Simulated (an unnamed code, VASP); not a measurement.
# CaH2O2 in two plane-wave programs, part 2 of 2

Aim: how closely do two programs agree when they are given the same cell, functional and k mesh? The cell is taken from a series of runs on this material, whose earlier steps may have relaxed, scaled, displaced or heated it; both programs get it as it stands.

VASP 6.6.1 and the unnamed code.

So far. Step 2 (VASP: single point, HSE06 with D3(BJ)): The run ends at a pressure of 1.99 GPa, with forces up to 0.93 eV/Å.

### Step 3. The unnamed code: single point, HSE06 with D3(BJ)

Level of this step: the unnamed code beside VASP: Kohn-Sham DFT, plane waves, HSE06 with D3(BJ) (unnamed code).

The unnamed code runs on its default PAW (the set named soft_2) files.

The same cell, functional and mesh now go to the unnamed code.

The input, input.yaml:

```yaml
crystal:
  lattice:
    - [3.0713097199, -1.7173943837, -0.0419059779]
    - [3.0713097199, 1.7173943837, -0.0419059779]
    - [-0.6810544711, 0.0, 4.4539909662]
  atoms:
    - { symbol: Ca, position: [0.9642500957, 0.0357499043, 0.0] }
    - { symbol: H, position: [0.0879661285, 0.4543406575, 0.5515306357] }
    - { symbol: H, position: [0.5456593425, 0.9120338715, 0.4484693643] }
    - { symbol: O, position: [0.2738881411, 0.3178567078, 0.7389732471] }
    - { symbol: O, position: [0.6821432922, 0.7261118589, 0.2610267529] }
kpoints:
  mp_grid: { grid: [6, 6, 4] }
hamiltonian:
  xc: hse06
  dispersion: d3bj
scf:
  occupations: { method: fixed }
  n_extra_bands: 5
  lower_state_search: "off"
  convergence: { dr2_threshold: 1.0e-09 }
output:
  eigenvalues: true
basis:
  ecutwfc: 650
```

On the command line:

```console
$ dft run input.yaml --threads 8 --pin off --max-ram 18432MiB --backend cpu --events-out ev --progress --plain --runs-dir out
```

Numbers of over 12 decimals in the logs are rounded to 6 here.

What it wrote:

```text
scf.n_extra_bands = 5 over 12 filled bands (N_el = 24.0): the run solves 17 bands
Engine: dft, aarch64-unknown-linux-gnu
Pseudopotentials: kind: paw
Pseudopotential: Ca, paw, valence charge 10, recommended cutoff 420 eV (normal), Ca.paw
Pseudopotential: H, paw, valence charge 1, recommended cutoff 420 eV (normal), H.paw
Pseudopotential: O, paw, valence charge 6, recommended cutoff 420 eV (normal), O.paw
Functional definition: HSE06
  parameter a = 0.25
  parameter omega = 0.11/bohr
  exchange = pbe_x - a*pbe_x_sr(omega) + a*exact_x_sr(omega)
  correlation = pbe_c
davidson cushion auto → on  (no smearing: the cushion is to keep the highest requested band from converging to the state above it; pin scf.eigensolver.cushion to override)
Crystal: 5 atoms, lattice volume = 46.888 Å³
Basis set: ecut = 650 eV, 1765 PW (Γ)
Bands: 17, of which v1, the nominal top of the filled ones, is band 12 counted from 1 (11 counted from 0)
Symmetry: 2 space group operations
Space group: C2 (ITA 5), of the structure as read, at distance tolerance 3.6e-5 Å
k-points: 47 of 144 (time reversal used)
Non-local potential: Ca, projectors of the file, l = 0: 3, l = 1: 2, l = 2: 2
Non-local potential: H, projectors of the file, l = 0: 2, l = 1: 1
Non-local potential: O, projectors of the file, l = 0: 2, l = 1: 2, l = 2: 1
PAW form: soft (Blöchl's): semilocal exchange-correlation on the pseudo side does not see the compensation charge
PAW frozen core: Ca, regenerated for the run's functional, and the local potential with it (the file was generated under x = pbe(κ = 0.804, μ = 0.219515), c = pbe(β = 0.066725))
PAW frozen core: O, regenerated for the run's functional, and the local potential with it (the file was generated under x = pbe(κ = 0.804, μ = 0.219515), c = pbe(β = 0.066725))
PAW one-centre angular grid: Ca, 110 points (default); XC on 64 Gauss nodes
PAW one-centre angular grid: H, 110 points (default); XC on 64 Gauss nodes
PAW one-centre angular grid: O, 110 points (default); XC on 96 Gauss nodes
Initial density: superposition of atomic densities (neutral atoms: chi_scale 0, normalization atom), corrected by the library's trained network
Initial wavefunctions: pseudopotential atomic-orbital guess
Functional: x = pbe(κ = 0.804, μ = 0.219515), c = pbe(β = 0.066725), warm-up for x = pbe(κ = 0.804, μ = 0.219515) + 0.25 (exact − pbe) at short range (hse, ω = 0.207870 Å⁻¹), c = pbe(β = 0.066725); HSE06 as pw.x's `hse` composes it (authors' and Libxc's form: `xc: wpbeh`)
SCF iter   1: F=—  HF=-2988.550617 eV  |F-HF|=—  |Δ(HF+E_count)|=         —  Δρ=2.79e-3  dr2=1.04e-3  ethr=1.77e-3  ⟨swp⟩=2.0  Hψ=6477  notcnv=0
preconditioner: auto → none  [insulator: Δε(μ)=5.192 eV  Ē_g=17.475 eV  n_scr=14 (ndim 8)  ℏωp=25.4 eV  f_vac=0.035]
SCF iter   2: F=-2988.549055 eV  HF=-2988.549079 eV  |F-HF|=2.39e-5  |Δ(HF+E_count)|=   1.54e-3  Δρ=1.22e-3  dr2=1.57e-4  ethr=4.33e-6  ⟨swp⟩=3.0  Hψ=2024  notcnv=0
SCF 1 stopped early in 2 iterations: F = -2988.549055 eV  dr2 = 1.57e-4
  greatest PAW one-centre occupation: 0.995 electrons in one spin orbital (limit 2), on the Ca atom at site 0 (counted from 0), in its partial waves of l = 0
Initial density: handed on by an earlier stage of this run
Initial wavefunctions: those handed on with the density
Functional: x = pbe(κ = 0.804, μ = 0.219515) + 0.25 (exact − pbe) at short range (hse, ω = 0.207870 Å⁻¹), c = pbe(β = 0.066725); HSE06 as pw.x's `hse` composes it (authors' and Libxc's form: `xc: wpbeh`)
Exchange kernel: α = 0.2500, screened, ω = 0.2079 Å⁻¹, Wigner–Seitz truncation, v(0) = 1044.5027 eV·Å³, q-mesh 6×6×4, nearest image of the exchange supercell L = 18.02 Å, pair-density grid 24×24×27, without the augmentation charges, whose exchange is taken in its separable form by FFT convolution over the k-point mesh (sized by the pseudopotential files, 25×27×40 at the most), smooth part of the exact exchange by density-matrix convolution
Frozen-core exchange: fock
SCF iter   1: F=—  HF=-2989.063073 eV  |F-HF|=—  |Δ(HF+E_count)|=         —  Δρ=7.43e-3  dr2=2.87e-2  ethr=6.56e-6  ⟨swp⟩=7.9  Hψ=4366  notcnv=0
preconditioner: auto → none  [insulator: Δε(μ)=6.984 eV  Ē_g=20.283 eV  n_scr=14 (ndim 8)  ℏωp=25.4 eV  f_vac=0.034]
SCF iter   2: F=—  HF=-2989.053773 eV  |F-HF|=—  |Δ(HF+E_count)|=   9.30e-3  Δρ=4.86e-3  dr2=4.38e-3  ethr=6.56e-6  ⟨swp⟩=4.7  Hψ=3150  notcnv=0
SCF iter   3: F=—  HF=-2989.061595 eV  |F-HF|=—  |Δ(HF+E_count)|=   7.82e-3  Δρ=2.12e-3  dr2=1.62e-3  ethr=6.56e-6  ⟨swp⟩=4.1  Hψ=2522  notcnv=0
iter 4 solved again at ethr=4.35e-7 eV; its pass at ethr=6.56e-6 eV (dr2=1.04e-4 eV) is discarded
SCF iter   4: F=—  HF=-2989.061056 eV  |F-HF|=—  |Δ(HF+E_count)|=   5.40e-4  Δρ=6.11e-4  dr2=1.41e-4  ethr=4.35e-7  ⟨swp⟩=2.6  Hψ=3781  notcnv=0
SCF iter   5: F=—  HF=-2989.061027 eV  |F-HF|=—  |Δ(HF+E_count)|=   2.86e-5  Δρ=4.70e-5  dr2=3.01e-5  ethr=4.32e-7  ⟨swp⟩=3.0  Hψ=1852  notcnv=0
SCF iter   6: F=—  HF=-2989.061301 eV  |F-HF|=—  |Δ(HF+E_count)|=   2.74e-4  Δρ=4.01e-4  dr2=6.46e-5  ethr=1.46e-9  ⟨swp⟩=6.7  Hψ=3966  notcnv=0  defer=15
SCF iter   7: F=-2989.061279 eV  HF=-2989.061280 eV  |F-HF|=6.66e-7  |Δ(HF+E_count)|=   2.06e-5  Δρ=4.85e-5  dr2=1.35e-6  ethr=1.46e-9  ⟨swp⟩=5.0  Hψ=3557  notcnv=0
SCF 2 stopped early in 7 iterations: F = -2989.061279 eV  dr2 = 1.35e-6
  greatest PAW one-centre occupation: 0.996 electrons in one spin orbital (limit 2), on the Ca atom at site 0 (counted from 0), in its partial waves of l = 0
hybrid outer 1: dexx = +1.010e-2 eV, tail = 1.28e-5 eV
Exchange kernel: α = 0.2500, screened, ω = 0.2079 Å⁻¹, Wigner–Seitz truncation, v(0) = 1044.5027 eV·Å³, q-mesh 6×6×4, nearest image of the exchange supercell L = 18.02 Å, pair-density grid 24×24×27, without the augmentation charges, whose exchange is taken in its separable form by FFT convolution over the k-point mesh (sized by the pseudopotential files, 25×27×40 at the most), smooth part of the exact exchange by density-matrix convolution
Frozen-core exchange: fock
SCF iter   1: F=—  HF=-2989.061223 eV  |F-HF|=—  |Δ(HF+E_count)|=         —  Δρ=4.82e-5  dr2=4.52e-7  ethr=2.67e-7  ⟨swp⟩=4.6  Hψ=2170  notcnv=0
preconditioner: auto → none  [insulator: Δε(μ)=6.935 eV  Ē_g=20.197 eV  n_scr=14 (ndim 8)  ℏωp=25.4 eV  f_vac=0.046]
SCF iter   2: F=—  HF=-2989.061223 eV  |F-HF|=—  |Δ(HF+E_count)|=   3.54e-8  Δρ=2.15e-5  dr2=7.76e-8  ethr=1.39e-9  ⟨swp⟩=4.2  Hψ=2631  notcnv=0
SCF iter   3: F=—  HF=-2989.061223 eV  |F-HF|=—  |Δ(HF+E_count)|=   2.23e-7  Δρ=7.09e-6  dr2=1.86e-8  ethr=2.10e-10  ⟨swp⟩=5.9  Hψ=2800  notcnv=0  defer=20
iter 4 solved again at ethr=1.00e-12 eV; its pass at ethr=7.13e-11 eV (dr2=1.81e-10 eV) is discarded
SCF iter   4: F=-2989.061223 eV  HF=-2989.061223 eV  |F-HF|=1.66e-10  |Δ(HF+E_count)|=   5.31e-9  Δρ=1.03e-6  dr2=3.65e-10  ethr=1.00e-12  ⟨swp⟩=4.0  Hψ=4368  notcnv=0
SCF 3 converged in 4 iterations: F = -2989.061223 eV  dr2 = 3.65e-10
hybrid outer 2: dexx = +2.541e-7 eV, tail = 3.09e-9 eV, Δε = 1.62e-3 eV (about 2.82e-5 eV left of the loop's levels)
hybrid SCF converged: 2 outer / 11 inner (+2 warm-up), last move |dexx| = 2.54e-7 eV, tail = 3.09e-9 eV
Stability not checked: this state was not tested for a lower state beside it, because the functional holds exact exchange (a hybrid, or Hartree-Fock), whose exchange loop this test does not read (fock_operator; see scf.lower_state_search)
Free energy (F): -2989.061223 eV
Frozen-core exchange: fock
Harris-Foulkes:  -2989.061223 eV  (|F-HF|=1.66e-10)
Internal energy: -2989.061223 eV  (E = F + TS)
E sigma→0 (E₀):  -2989.061223 eV
Fermi energy:    3.100241 eV
--- Per-component energies (eV) ---
  E_band       = -219.090037
  E_kinetic    = 664.109272
  E_local      = -1481.519314  (includes V_loc(G=0)·N_el)
  E_nonlocal   = 160.784877
  E_hartree    = 505.216758
  E_xc         = -244.627103
  E_vxc        = -306.759417  (∫ρ·V_xc dr)
  E_exx        = -71.901771  (= α·E_x^exact, valence–valence)
  E_paw        = -1166.312192  (= ΣΔE_a)
  E_vpaw       = -122.336617  (= ΣTr[D̂ρ^β])
  E_aug_tail   = 0.000890  (compensation charges beyond the density's cutoff)
  E_ewald      = -1353.831122
  E_disp       = -0.775974  (pairwise vdW)
  E_core_change = -0.205545  (= ΣΔE_core)
  E_smearing   = -0.000000  (= −TS)
  E_closure    = -0.000000  (closes the sum)
  Σ components = -2989.061223   (vs F -2989.061223, Δ=-4.55e-13)
--- Band table (eV; the first three rows and the last of 47) ---
  k-point 0: bands = [... 8 lower, 2.0247, 2.5443, 2.7400, 2.8543, 10.0346, 12.7830, 13.2847, 13.3054, ... 1 higher]
  k-point 1: bands = [... 8 lower, 1.8474, 2.1489, 2.5348, 2.9448, 10.8936, 12.8469, 13.1046, 13.3540, ... 1 higher]
  k-point 2: bands = [... 8 lower, 1.7238, 1.9835, 2.0164, 3.1002, 12.1731, 12.5079, 13.2740, 13.2935, ... 1 higher]
  k-point 46: bands = [... 8 lower, 1.2590, 1.7805, 2.2740, 2.6638, 12.0339, 13.9177, 14.3655, 14.7611, ... 1 higher]
```

The job ended after 17 s (8 threads of Arm Neoverse V1, shared host; peak memory 3 GiB).

The column dr2 measures how far the density is from self-consistency, as an energy; F and HF (Harris–Foulkes) agree once it is small.

### Step 4. Differences

Known differences besides the potentials themselves: exact exchange at q = 0 is treated differently, which shows on coarse meshes; VASP keeps PBE cores, the unnamed code makes them for the functional; fixed occupations in the unnamed code, narrow Gaussian smearing in VASP; the cutoff is 650 eV in the unnamed code and 520 eV in VASP; VASP takes a coarser grid for exact exchange (PRECFOCK = Fast). Total energies have different zeros and are not compared.

Compared:

| quantity | unnamed code | VASP | difference |
| --- | --- | --- | --- |
| gap on the k mesh (eV) | 6.934 | 6.908 | +0.026 |

A gap on the mesh is an upper bound, since the band edges may lie between its points.

### Step 5. Outcome

```yaml
difference_in_gap_on_the_k_mesh_single_point_hse06_with_d3_bj: 0.026 eV
```

**Reading.** The difference in gap on the k mesh is 0.026 eV (single point, HSE06 with D3(BJ)), within the 0.08 eV picked in this series as the mark of a large difference. Such differences can come from data sets, numerical settings and the points named under the comparisons, not from the functional's error against experiment.

[Lines on the potential files, build, host, timing and source positions are cut from VASP's logs without a mark.]

[Logs are printed without paths, hosts, clocks, repeated set-up lines and the standing remarks that a program may print on its own settings, such as how far it seeks lower states.]

[Hosts, paths, dates, database ids (printed as entryN), source tags and the programs' standing remarks are cut or masked in the printed files.]

[VASP runs that did not converge can be left out without a line of their own.]
